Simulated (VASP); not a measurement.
# LaGe3Ir (I4mm) in VASP: further runs

The runs below take LaGe3Ir through single point, with PBEsol.

Program: VASP 6.6.1. These are calculated values, not measurements. Logs are shortened: lines on timing, memory, paths and dates and some standing lists are left out, and cuts for length are marked.

## (1) The cell of the first run

Symmetry: I4mm, No. 107, tetragonal system. The conventional cell has a = 4.416 Å, b = 4.416 Å, c = 10.034 Å, α = 90.00°, β = 90.00°, γ = 90.00°. Ge (site symmetry 2mm) has 2 Ir at 2.45 Å and 6 Ge at 2.71 to 3.12 Å and 2 La at 3.24 Å within 3.3 Å. Ge (site symmetry 4mm) has 1 Ir at 2.39 Å and 4 Ge at 2.71 Å and 4 La at 3.22 Å within 3.3 Å. Within 3.2 Å of Ir (site symmetry 4mm) lie 5 Ge at 2.39 to 2.45 Å. Within 4.5 Å of La (site symmetry 4mm) lie 13 Ge at 3.22 to 4.22 Å and 5 Ir at 3.42 to 3.51 Å and 4 La at 4.42 Å.

## (2) Single point, PBEsol

Contents of INCAR:

```
SYSTEM = LaGe3Ir
PREC = Accurate
ENCUT = 520
EDIFF = 1E-6
ISMEAR = 0
SIGMA = 0.05
LREAL = .False.
LASPH = .True.
NELM = 100
ALGO = Normal
ISIF = 2
LWAVE = .False.
LCHARG = .True.
GGA = PS
LELF = .True.
LVHAR = .True.
NBANDS = 39
```

Contents of KPOINTS:

```
Automatic mesh
0
Gamma
  10 10 10
  0 0 0
```

Contents of POSCAR:

```
LaGe3Ir
1.0
   -2.2079679999      2.2079679999      5.0168624686
    2.2079679999     -2.2079679999      5.0168624686
    2.2079679999      2.2079679999     -5.0168624686
Ge Ir La
3 1 1
Direct
    0.3428841363      0.8428841363      0.5000000000
    0.8428841363      0.3428841363      0.5000000000
   -0.0003654693     -0.0003654693      0.0000000000
    0.2381842164      0.2381842164      0.0000000000
    0.5794504702      0.5794504702      0.0000000000
```

Potentials or basis: VASP PAW PBE potentials, release 64 (Ge_d, Ir, La).

Launch:

```sh
$ cat potpaw_PBE.64/Ge_d/POTCAR potpaw_PBE.64/Ir/POTCAR potpaw_PBE.64/La/POTCAR > POTCAR
$ mpirun -np 1 vasp_std > vasp.out
```

OUTCAR:

```text
SYSTEM = LaGe3Ir
   PREC = Accurate
   ENCUT = 520
   EDIFF = 1E-6
   ISMEAR = 0
   LREAL = .False.
   LASPH = .True.
   NELM = 100
   ISIF = 2
   GGA = PS

 ion  position               nearest neighbor table
   1  0.343  0.843  0.500-   4 2.45   4 2.45   3 2.71   3 2.71   5 3.24   5 3.24
   2  0.843  0.343  0.500-   4 2.45   4 2.45   3 2.71   3 2.71   5 3.24   5 3.24
   3  1.000  1.000  0.000-   4 2.39   2 2.71   1 2.71   2 2.71   1 2.71   5 3.22   5 3.22   5 3.22
                             5 3.22
   4  0.238  0.238  0.000-   3 2.39   1 2.45   2 2.45   1 2.45   2 2.45   5 3.42   5 3.51   5 3.51
                             5 3.51   5 3.51
   5  0.579  0.579  0.000-   3 3.22   3 3.22   3 3.22   3 3.22   1 3.24   2 3.24   2 3.24   1 3.24
                             4 3.42   4 3.51   4 3.51   4 3.51   4 3.51

  LATTYP: Found a body centered tetragonal cell.
 ALAT       =     4.4159359998
 C/A-ratio  =     2.2721626712

  Lattice vectors:

 A1 = (  -2.2079679999,   2.2079679999,   5.0168624686)
 A2 = (   2.2079679999,  -2.2079679999,   5.0168624686)
 A3 = (   2.2079679999,   2.2079679999,  -5.0168624686)

Analysis of symmetry for initial positions (statically):
=====================================================================
 Subroutine PRICEL returns:
 Original cell was already a primitive cell.

 Routine SETGRP: Setting up the symmetry group for a
 body centered tetragonal supercell.

 Subroutine GETGRP returns: Found  8 space group operations
 (whereof  8 operations were pure point group operations)
 out of a pool of 16 trial point group operations.

The static configuration has the point symmetry C_4v.

Analysis of symmetry for dynamics (positions and initial velocities):
=====================================================================
 Subroutine PRICEL returns:
 Original cell was already a primitive cell.

 Routine SETGRP: Setting up the symmetry group for a
 body centered tetragonal supercell.

 Subroutine GETGRP returns: Found  8 space group operations
 (whereof  8 operations were pure point group operations)
 out of a pool of 16 trial point group operations.

The dynamic configuration has the point symmetry C_4v.

 Subroutine INISYM returns: Found  8 space group operations
 (whereof  8 operations are pure point group operations),
 and found     1 'primitive' translations

----------------------------------------------------------------------------------------

                                     Primitive cell

  volume of cell :      97.8313

  direct lattice vectors                    reciprocal lattice vectors
    -2.207968000  2.207968000  5.016862469     0.000000000  0.226452557  0.099663884
     2.207968000 -2.207968000  5.016862469     0.226452557  0.000000000  0.099663884
     2.207968000  2.207968000 -5.016862469     0.226452557  0.226452557  0.000000000

  length of vectors
     5.909243133  5.909243133  5.909243133     0.247413925  0.247413925  0.320252278

  position of ions in fractional coordinates (direct lattice)
     0.342884136  0.842884136  0.500000000
     0.842884136  0.342884136  0.500000000
     0.999634531  0.999634531  0.000000000
     0.238184216  0.238184216  0.000000000
     0.579450470  0.579450470  0.000000000

  ion indices of the primitive-cell ions
   primitive index   ion index
                 1           1
                 2           2
                 3           3
                 4           4
                 5           5

----------------------------------------------------------------------------------------

 KPOINTS: Automatic mesh

Automatic generation of k-mesh.
 Grid dimensions read from file:
 generate k-points for:   10   10   10

 Generating k-lattice:

  Cartesian coordinates                     Fractional coordinates (reciprocal lattice)
     0.000000000  0.022645256  0.009966388     0.100000000  0.000000000 -0.000000000
     0.022645256  0.000000000  0.009966388     0.000000000  0.100000000 -0.000000000
     0.022645256  0.022645256  0.000000000     0.000000000  0.000000000  0.100000000

  Length of vectors
     0.024741393  0.024741393  0.032025228

  Shift w.r.t. Gamma in fractional coordinates (k-lattice)
     0.000000000  0.000000000  0.000000000

 Subroutine IBZKPT returns following result:
 ===========================================

 Found    102 irreducible k-points:

 Following reciprocal coordinates:
            Coordinates               Weight
  0.000000  0.000000  0.000000      1.000000
  0.100000  0.000000  0.000000      8.000000
  0.200000  0.000000  0.000000      8.000000
  0.300000  0.000000  0.000000      8.000000
  0.400000 -0.000000  0.000000      8.000000
  0.500000 -0.000000  0.000000      4.000000
[... 16 lines left out ...]
  0.300000  0.300000  0.000000      8.000000
  0.400000  0.300000 -0.000000     16.000000
 [... further k-points ...]
   k-points           NKPTS =    102   k-points in BZ     NKDIM =    102   number of bands    NBANDS=     39
   number of dos      NEDOS =    301   number of ions     NIONS =      5
   total plane-waves  NPLWV = 110592
   dimension x,y,z NGX =    48 NGY =   48 NGZ =   48
   dimension x,y,z NGXF=    96 NGYF=   96 NGZF=   96
   ions per type =               3   1   1
   NGX,Y,Z   is equivalent  to a cutoff of  13.50, 13.50, 13.50 a.u.
   NGXF,Y,Z  is equivalent  to a cutoff of  27.01, 27.01, 27.01 a.u.
 SYSTEM =  LaGe3Ir
   PREC   = accura    normal or accurate (medium, high low for compatibility)
   ISTART =      0    job   : 0-new  1-cont  2-samecut
   ICHARG =      2    charge: 1-file 2-atom 10-const
   ISPIN  =      1    spin polarized calculation?
   LNONCOLLINEAR =      F non collinear calculations
   LSORBIT =      F    spin-orbit coupling
   LASPH  =      T    aspherical Exc in radial PAW
   ENCUT  =  520.0 eV  38.22 Ry    6.18 a.u.  10.99 10.99 10.99*2*pi/ulx,y,z
   NELM   =    100;   NELMIN=  2; NELMDL= -5     # of ELM steps
   EDIFF  = 0.1E-05   stopping-criterion for ELM
   LREAL  =      F    real-space projection
   EDIFFG = 0.1E-04   stopping-criterion for IOM
   NSW    =      0    number of steps for IOM
   IBRION =     -1    ionic relax: 0-MD 1-quasi-New 2-CG
   NFREE  =      0    steps in history (QN), initial steepest desc. (CG)
   ISIF   =      2    stress and relaxation
   ISYM   =      2    0-nonsym 1-usesym 2-fastsym
   POTIM  = 0.5000    time-step for ionic-motion
   TEBEG  =    0.0;   TEEND  =   0.0 temperature during run
   PSTRESS=    0.0 pullay stress
   NELECT =      62.0000    total number of electrons
   NUPDOWN=      -1.0000    fix difference up-down
   EMIN   =  10.00;   EMAX   =-10.00  energy-range for DOS
   EFERMI =   0.00;   METHOD = LEGACY
   ISMEAR =     0;   SIGMA  =   0.05  broadening in eV -4-tet -1-fermi 0-gaus
   EFERMI_NEDOS =   21; number of points for ismear=-14 and -15
   IALGO  =     38    algorithm
   IMIX   =      4    mixing-type and parameters
     AMIX     =   0.40;   BMIX     =  1.00
     AMIX_MAG =   1.60;   BMIX_MAG =  1.00
  volume/ion in A,a.u.               =      19.57       132.04
  Fermi-wavevector in a.u.,A,eV,Ry     =   1.406197  2.657327 26.904022  1.977390
  Thomas-Fermi vector in A             =   2.528582
   LORBIT       =      0    0 simple, 1 ext, 2 COOP (PROOUT), +10 PAW based schemes
   GGA     = PS    functional components
   LHFCALC =     F    Hartree Fock is set to
   AEXX    =    0.0000 exact exchange contribution
   IVDW    =     0    specifies the selected vdW correction
   LEPSILON=     F    determine dielectric tensor
   LRPA    =     F    only Hartree local field effects (RPA)
 non-spin polarized calculation
 Gauss-broadening in eV      SIGMA  =   0.05
  energy-cutoff  :      520.00
  volume of cell :       97.83
 maximum number of plane-waves:      2664
 NGX is ok and might be reduce to    48
   NGX = 21   NGY = 21   NGZ = 21

 number of electron      61.9999998 magnetization

 Free energy of the ion-electron system (eV)
  ---------------------------------------------------
  ext. energy  EPLUGINS =         0.00000000
  ---------------------------------------------------
  free energy    TOTEN  =       -33.83700492 eV

  energy without entropy =      -33.83523798  energy(sigma->0) =      -33.83612145

 E-fermi :   8.4456     XC(G=0): -11.6397

 val. band max:        8.4352293936   @ k =   0.3000   0.1000   0.0000
 cond. band min:       8.4746456455   @ k =   0.4000  -0.0000   0.0000
 fundamental gap:      0.0394162519
 Fermi energy:         8.4455697011

 k-point     1 :       0.0000    0.0000    0.0000
  band No.  band energies     occupation
      1     -24.2758      2.00000
      2     -16.2200      2.00000
      3     -16.2039      2.00000
      4     -16.1801      2.00000
      5     -16.1801      2.00000
      6     -16.1768      2.00000
[... 31 lines left out ...]
     38      10.6491      0.00000
     39      10.6825      0.00000

 k-point     2 :       0.1000    0.0000    0.0000
  band No.  band energies     occupation
      1     -24.2747      2.00000
      2     -16.2192      2.00000
      3     -16.2013      2.00000
      4     -16.1800      2.00000
      5     -16.1800      2.00000
      6     -16.1776      2.00000
[... 31 lines left out ...]
     38      10.6578      0.00000
     39      10.6882      0.00000

 k-point     3 :       0.2000    0.0000    0.0000
  band No.  band energies     occupation
      1     -24.2717      2.00000
      2     -16.2168      2.00000
      3     -16.1937      2.00000
      4     -16.1816      2.00000
      5     -16.1796      2.00000
      6     -16.1777      2.00000
[... 31 lines left out ...]
     38      10.6668      0.00000
     39      10.7296      0.00000

 k-point     4 :       0.3000    0.0000    0.0000
  band No.  band energies     occupation
      1     -24.2680      2.00000
      2     -16.2127      2.00000
      3     -16.1861      2.00000
      4     -16.1834      2.00000
      5     -16.1775      2.00000
      6     -16.1766      2.00000
[... 31 lines left out ...]
     38      10.6465      0.00000
     39      10.7542      0.00000
[... 754 lines left out ...]
     38      10.6743      0.00000
     39      10.7588      0.00000

 k-point    23 :       0.3000    0.3000    0.0000
  band No.  band energies     occupation
      1     -24.2610      2.00000
      2     -16.2109      2.00000
      3     -16.1942      2.00000
      4     -16.1773      2.00000
      5     -16.1753      2.00000
      6     -16.1678      2.00000
[... 31 lines left out ...]
     38      10.6420      0.00000
     39      10.8137      0.00000

 k-point    24 :       0.4000    0.3000   -0.0000
  band No.  band energies     occupation
      1     -24.2584      2.00000
      2     -16.2078      2.00000
      3     -16.1985      2.00000
      4     -16.1772      2.00000
      5     -16.1751      2.00000
      6     -16.1592      2.00000
[... 31 lines left out ...]
     38      10.6485      0.00000
     39      10.8251      0.00000

 [... further k-points ...]
[... 5 lines left out ...]
  --------------------------------------------------------------------------------------
  -------------------------------------------------------------------------------------
  Total        0.0597438      0.0597438      0.0471289      0.0000000     -0.0000000      0.0000000
  in kB        0.9784215      0.9784215      0.7718276      0.0000000     -0.0000000      0.0000000
  external PRESSURE =       0.9095569 kB  Pullay stress =       0.0000000 kB

 VOLUME and BASIS-vectors are now :
 -----------------------------------------------------------------------------
  energy-cutoff  :      520.00
  volume of cell :       97.83
      direct lattice vectors                 reciprocal lattice vectors
    -2.207968000  2.207968000  5.016862469     0.000000000  0.226452557  0.099663884
     2.207968000 -2.207968000  5.016862469     0.226452557  0.000000000  0.099663884
     2.207968000  2.207968000 -5.016862469     0.226452557  0.226452557  0.000000000

 POSITION                                       TOTAL-FORCE (eV/Angst)
 -----------------------------------------------------------------------------------
      2.20797      0.00000      3.44041        -0.000000      0.000000      0.009232
      0.00000      2.20797      3.44041         0.000000     -0.000000      0.009232
      0.00000      0.00000     10.03006        -0.000000     -0.000000     -0.003879
      0.00000      0.00000      2.38987         0.000000      0.000000     -0.017920
      0.00000      0.00000      5.81405        -0.000000     -0.000000      0.003336
 -----------------------------------------------------------------------------------
    total drift:                                0.000001      0.000001      0.000133

  FREE ENERGIE OF THE ION-ELECTRON SYSTEM (eV)
  ---------------------------------------------------
  free  energy   TOTEN  =       -33.8370049188 eV

  energy  without entropy=      -33.8352379756  energy(sigma->0) =      -33.83612145
```

Wall time 9.4 min (1 thread of Intel Xeon Platinum 8488C (Sapphire Rapids), shared host); peak memory 0.62 GiB.

Results:

```
Free energy            : -33.8370 eV
Pressure               : 0.1 GPa
Largest force          : 0.018 eV/Å
Band gap on the k mesh : zero (bands 31 and 32 overlap by 1.67 eV)
```

Forces on the atoms (eV/Å):
```
Ge   0.000  0.000  0.009
Ge   0.000  0.000  0.009
Ge   0.000  0.000 -0.004
Ir   0.000  0.000 -0.018
La   0.000  0.000  0.003
```

Caveat: the PAW data sets were made with another functional, which shifts forces and pressure a little; spin-orbit coupling is left out, which moves the levels of the heavy elements.

## (3) Single point, PBEsol

Contents of INCAR:

```
  ALGO = Normal
  EDIFF = 1E-6
  ENCUT = 520
  GGA = PS
  ISIF = 2
  ISMEAR = 0
  LASPH = True
  LCHARG = True
  LELF = True
  LREAL = False
  LVHAR = True
  LWAVE = False
  NBANDS = 39
  NELM = 80
  PREC = Accurate
  SIGMA = 0.05
```

Contents of KPOINTS:

```
k-points
0
Gamma
  10 10 10
```

POSCAR is that of step 2.

Potentials or basis: VASP PAW PBE potentials, release 64 (Ge_d, Ir, La).

Launch:

```sh
$ cat potpaw_PBE.64/Ge_d/POTCAR potpaw_PBE.64/Ir/POTCAR potpaw_PBE.64/La/POTCAR > POTCAR
$ mpirun -np 1 vasp_std > vasp.out
```

Wall time 10 min (1 thread of Intel Xeon Platinum 8488C (Sapphire Rapids), shared host); peak memory 0.62 GiB.

Results (log left out):

| Item | Value |
| --- | --- |
| Free energy | -33.8370 eV |
| Pressure | 0.1 GPa |
| Largest force | 0.018 eV/Å |
| Band gap on the k mesh | zero (bands 31 and 32 overlap by 1.67 eV) |

Forces on the atoms (eV/Å):
```
Ge   0.000  0.000  0.009
Ge   0.000  0.000  0.009
Ge   0.000  0.000 -0.004
Ir   0.000  0.000 -0.018
La   0.000  0.000  0.003
```

Levels at points of the mesh, in eV from the Fermi level:
```tsv
k point	band 27	band 28	band 29	band 30	band 31	band 32	band 33	band 34	band 35	band 36
(0.00, 0.00, 0.00)	-2.86	-2.71	-1.54	-1.54	-0.05	-0.05	1.24	1.33	1.99	2.04
(0.50, 0.00, 0.00)	-3.17	-2.66	-2.09	-1.33	-0.58	0.18	1.32	1.89	1.93	2.03
(0.50, 0.50, 0.00)	-3.01	-2.95	-2.83	-1.89	-1.74	1.74	1.78	1.97	2.07	2.10
(0.50, 0.50, 0.50)	-2.52	-2.52	-2.25	-0.30	0.79	0.79	0.95	1.37	1.94	1.97
```

Caveat: the PAW data sets were made with another functional, which shifts forces and pressure a little; spin-orbit coupling is left out, which moves the levels of the heavy elements.

The gap in the log of VASP goes by the Fermi energy; the results here count the filled bands.